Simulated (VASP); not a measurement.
# Na4SeS (P4/mmm) in VASP: notebook, part 2 of 2

VASP 6.6.1. The steps go on from the part before.

### 3 Relaxation of cell and atoms, PBEsol

Contents of INCAR:

```
SYSTEM = Na4SeS
PREC     = Accurate       ! precision mode
ENCUT    = 600            ! plane-wave cutoff, eV
EDIFF    = 1E-6           ! SCF threshold, eV
ISMEAR   = 0              ! smearing method
SIGMA    = 0.01           ! smearing width, eV
LREAL    = .FALSE.        ! projectors in reciprocal space
LASPH    = .TRUE.         ! aspherical terms in the spheres
NELM     = 60             ! most SCF steps
ALGO     = Normal         ! electronic algorithm
ISIF     = 3              ! what is computed and relaxed
LWAVE    = .FALSE.        ! write WAVECAR
LCHARG   = .FALSE.        ! write CHGCAR
GGA      = PS             ! functional
IBRION   = 2              ! ionic algorithm
NSW      = 60             ! ionic steps
EDIFFG   = -0.02          ! ionic threshold
```

Contents of KPOINTS:

```
regular mesh
0
G
  4 4 3
  0 0 0
```

Contents of POSCAR:

```
Na4SeS
1.0
    4.6925330000      0.0000000000      0.0000000000
    0.0000000000      4.6925330000      0.0000000000
    0.0000000000      0.0000000000      6.6505070000
Na Se S
4 1 1
Direct
    0.5000000000      0.0000000000      0.7565800006
    0.0000000000      0.5000000000      0.2434199994
    0.5000000000      0.0000000000      0.2434199994
    0.0000000000      0.5000000000      0.7565800006
    0.5000000000      0.5000000000      0.5000000000
    0.0000000000      0.0000000000      0.0000000000
```

Potentials or basis: VASP PAW PBE potentials, release 64 (Na_pv, Se, S).

The run is started by

```
$ cat potpaw_PBE.64/Na_pv/POTCAR potpaw_PBE.64/Se/POTCAR potpaw_PBE.64/S/POTCAR > POTCAR
$ mpirun -np 1 vasp_std > vasp.out
```

OUTCAR:

```text
SYSTEM = Na4SeS
   PREC = Accurate
   ENCUT = 600
   EDIFF = 1E-6
   ISMEAR = 0
   LREAL = .FALSE.
   LASPH = .TRUE.
   NELM = 60
   ISIF = 3
   GGA = PS
   IBRION = 2
   NSW = 60
   EDIFFG = -0.02

 ion  position               nearest neighbor table
   1  0.500  0.000  0.757-
   2  0.000  0.500  0.243-
   3  0.500  0.000  0.243-
   4  0.000  0.500  0.757-
   5  0.500  0.500  0.500-
   6  0.000  0.000  0.000-

  LATTYP: Found a simple tetragonal cell.
 ALAT       =     4.6925330000
 C/A-ratio  =     1.4172531126

  Lattice vectors:

 A1 = (   4.6925330000,   0.0000000000,   0.0000000000)
 A2 = (   0.0000000000,   4.6925330000,   0.0000000000)
 A3 = (   0.0000000000,   0.0000000000,   6.6505070000)

Analysis of symmetry for initial positions (statically):
=====================================================================
 Subroutine PRICEL returns:
[... 168 lines left out ...]

 E-fermi :   0.1064     XC(G=0):  -7.9162

 val. band max:        0.0557100179   @ k =   0.0000   0.0000   0.0000
 cond. band min:       2.2123029761   @ k =   0.0000   0.0000   0.0000
 fundamental gap:      2.1565929582
 Fermi energy:         0.1063544239

 k-point     1 :       0.0000    0.0000    0.0000
  band No.  band energies     occupation
      1     -22.1954      2.00000
      2     -22.1824      2.00000
      3     -22.1824      2.00000
      4     -22.1723      2.00000
      5     -22.1723      2.00000
      6     -22.1717      2.00000
[... 313 lines left out ...]
     23       6.3196      0.00000
     24       6.3196      0.00000

------------------------ aborting loop because EDIFF is reached ----------------------------------------

  FORCE on cell =-STRESS in cart. coord.  units (eV):
  Direction    XX          YY          ZZ          XY          YZ          ZX
  --------------------------------------------------------------------------------------
  -------------------------------------------------------------------------------------
  Total        0.0345622      0.0345622      0.0021233      0.0000000      0.0000000      0.0000000
  in kB        0.3781316      0.3781316      0.0232299      0.0000000      0.0000000      0.0000000
  external PRESSURE =       0.2598310 kB  Pullay stress =       0.0000000 kB

 VOLUME and BASIS-vectors are now :
 -----------------------------------------------------------------------------
  energy-cutoff  :      600.00
  volume of cell :      146.44
      direct lattice vectors                 reciprocal lattice vectors
     4.692533000  0.000000000  0.000000000     0.213104522  0.000000000  0.000000000
     0.000000000  4.692533000  0.000000000     0.000000000  0.213104522  0.000000000
     0.000000000  0.000000000  6.650507000     0.000000000  0.000000000  0.150364476

 POSITION                                       TOTAL-FORCE (eV/Angst)
 -----------------------------------------------------------------------------------
      2.34627      0.00000      5.03164         0.000000     -0.000000      0.018477
      0.00000      2.34627      1.61887         0.000000     -0.000000     -0.018477
      2.34627      0.00000      1.61887         0.000000      0.000000     -0.018477
      0.00000      2.34627      5.03164         0.000000      0.000000      0.018477
      2.34627      2.34627      3.32525         0.000000      0.000000      0.000000
      0.00000      0.00000      0.00000         0.000000      0.000000      0.000000
 -----------------------------------------------------------------------------------
    total drift:                               -0.000000      0.000000      0.000000

  FREE ENERGIE OF THE ION-ELECTRON SYSTEM (eV)
  ---------------------------------------------------
  free  energy   TOTEN  =       -20.1237034845 eV

  energy  without entropy=      -20.1237034845  energy(sigma->0) =      -20.12370348

 reached required accuracy - stopping structural energy minimisation
```

OSZICAR:

```text
N       E                     dE             d eps       ncg     rms          rms(c)
DAV:   1     0.377630320458E+03    0.37763E+03   -0.21764E+04   576   0.190E+03
DAV:   2     0.140970849624E+02   -0.36353E+03   -0.36056E+03   640   0.470E+02
DAV:   3    -0.203405105121E+02   -0.34438E+02   -0.32863E+02   672   0.144E+02
DAV:   4    -0.214810350817E+02   -0.11405E+01   -0.11393E+01   680   0.248E+01
DAV:   5    -0.215024061116E+02   -0.21371E-01   -0.21363E-01   728   0.372E+00    0.443E+00
DAV:   6    -0.202328638598E+02    0.12695E+01   -0.29835E+00   648   0.776E+00    0.276E+00
DAV:   7    -0.201202181405E+02    0.11265E+00   -0.56561E-01   760   0.308E+00    0.205E+00
DAV:   8    -0.201255113004E+02   -0.52932E-02   -0.65424E-02   640   0.161E+00    0.902E-01
DAV:   9    -0.201225261982E+02    0.29851E-02   -0.10309E-02   704   0.510E-01    0.517E-01
DAV:  10    -0.201234529484E+02   -0.92675E-03   -0.63988E-03   784   0.293E-01    0.760E-02
DAV:  11    -0.201236103681E+02   -0.15742E-03   -0.65715E-04   680   0.104E-01    0.679E-02
DAV:  12    -0.201237141446E+02   -0.10378E-03   -0.26235E-04   632   0.669E-02    0.665E-02
DAV:  13    -0.201236991837E+02    0.14961E-04   -0.13881E-04   672   0.471E-02    0.176E-02
DAV:  14    -0.201237034276E+02   -0.42438E-05   -0.12662E-05   528   0.213E-02    0.624E-03
DAV:  15    -0.201237034845E+02   -0.56964E-07   -0.98327E-07   528   0.766E-03
   1 F= -.20123703E+02 E0= -.20123703E+02  d E =-.201237E+02
```

CONTCAR:

```text
Na4SeS
   1.00000000000000
     4.6925330000000001    0.0000000000000000    0.0000000000000000
     0.0000000000000000    4.6925330000000001    0.0000000000000000
     0.0000000000000000    0.0000000000000000    6.6505070000000002
  Na              Se              S
     4     1     1
Direct
     0.5000000000000000    0.0000000000000000    0.7565800006000032
     0.0000000000000000    0.5000000000000000    0.2434199993999968
     0.5000000000000000    0.0000000000000000    0.2434199993999968
     0.0000000000000000    0.5000000000000000    0.7565800006000032
     0.5000000000000000    0.5000000000000000    0.5000000000000000
     0.0000000000000000    0.0000000000000000    0.0000000000000000

  0.00000000E+00  0.00000000E+00  0.00000000E+00
  0.00000000E+00  0.00000000E+00  0.00000000E+00
  0.00000000E+00  0.00000000E+00  0.00000000E+00
  0.00000000E+00  0.00000000E+00  0.00000000E+00
  0.00000000E+00  0.00000000E+00  0.00000000E+00
  0.00000000E+00  0.00000000E+00  0.00000000E+00
```

Wall time 51 s (1 thread of AMD EPYC 9R45 (Zen 5), shared host); peak memory 0.25 GiB.

Results:

| Item | Value |
| --- | --- |
| Free energy | -20.1237 eV |
| Pressure after relaxing | 0.0 GPa |
| Largest force after relaxing | 0.018 eV/Å |
| Band gap on the k mesh | 2.16 eV, direct |

Forces in eV/Å, atoms in the order of the input:
```
Na   0.000  0.000  0.018
Na   0.000  0.000 -0.018
Na   0.000  0.000 -0.018
Na   0.000  0.000  0.018
Se   0.000  0.000  0.000
S    0.000  0.000  0.000
```

Final structure:
```yaml
crystal:
  lattice:
    - [4.69253, 0.00000, 0.00000]
    - [0.00000, 4.69253, 0.00000]
    - [0.00000, 0.00000, 6.65051]
  atoms:
    - { symbol: Na, position: [0.50000, 0.00000, 0.75658] }
    - { symbol: Na, position: [0.00000, 0.50000, 0.24342] }
    - { symbol: Na, position: [0.50000, 0.00000, 0.24342] }
    - { symbol: Na, position: [0.00000, 0.50000, 0.75658] }
    - { symbol: Se, position: [0.50000, 0.50000, 0.50000] }
    - { symbol: S, position: [0.00000, 0.00000, 0.00000] }
```

Levels at points of the mesh, in eV from the valence-band top:
| k point | band 18 | band 19 | band 20 | band 21 | band 22 | band 23 |
| --- | --- | --- | --- | --- | --- | --- |
| (0.00, 0.00, 0.00) | -0.03 | 0.00 | 0.00 | 2.16 | 3.51 | 5.63 |
| (0.50, 0.00, 0.00) | -0.75 | -0.30 | -0.05 | 4.75 | 5.14 | 5.60 |
| (0.50, 0.50, 0.00) | -0.53 | -0.53 | -0.51 | 3.43 | 3.57 | 5.61 |

Caveat: the relaxation stopped at its first step, so nothing moved; the PAW data sets were made with another functional, which shifts forces and pressure a little.
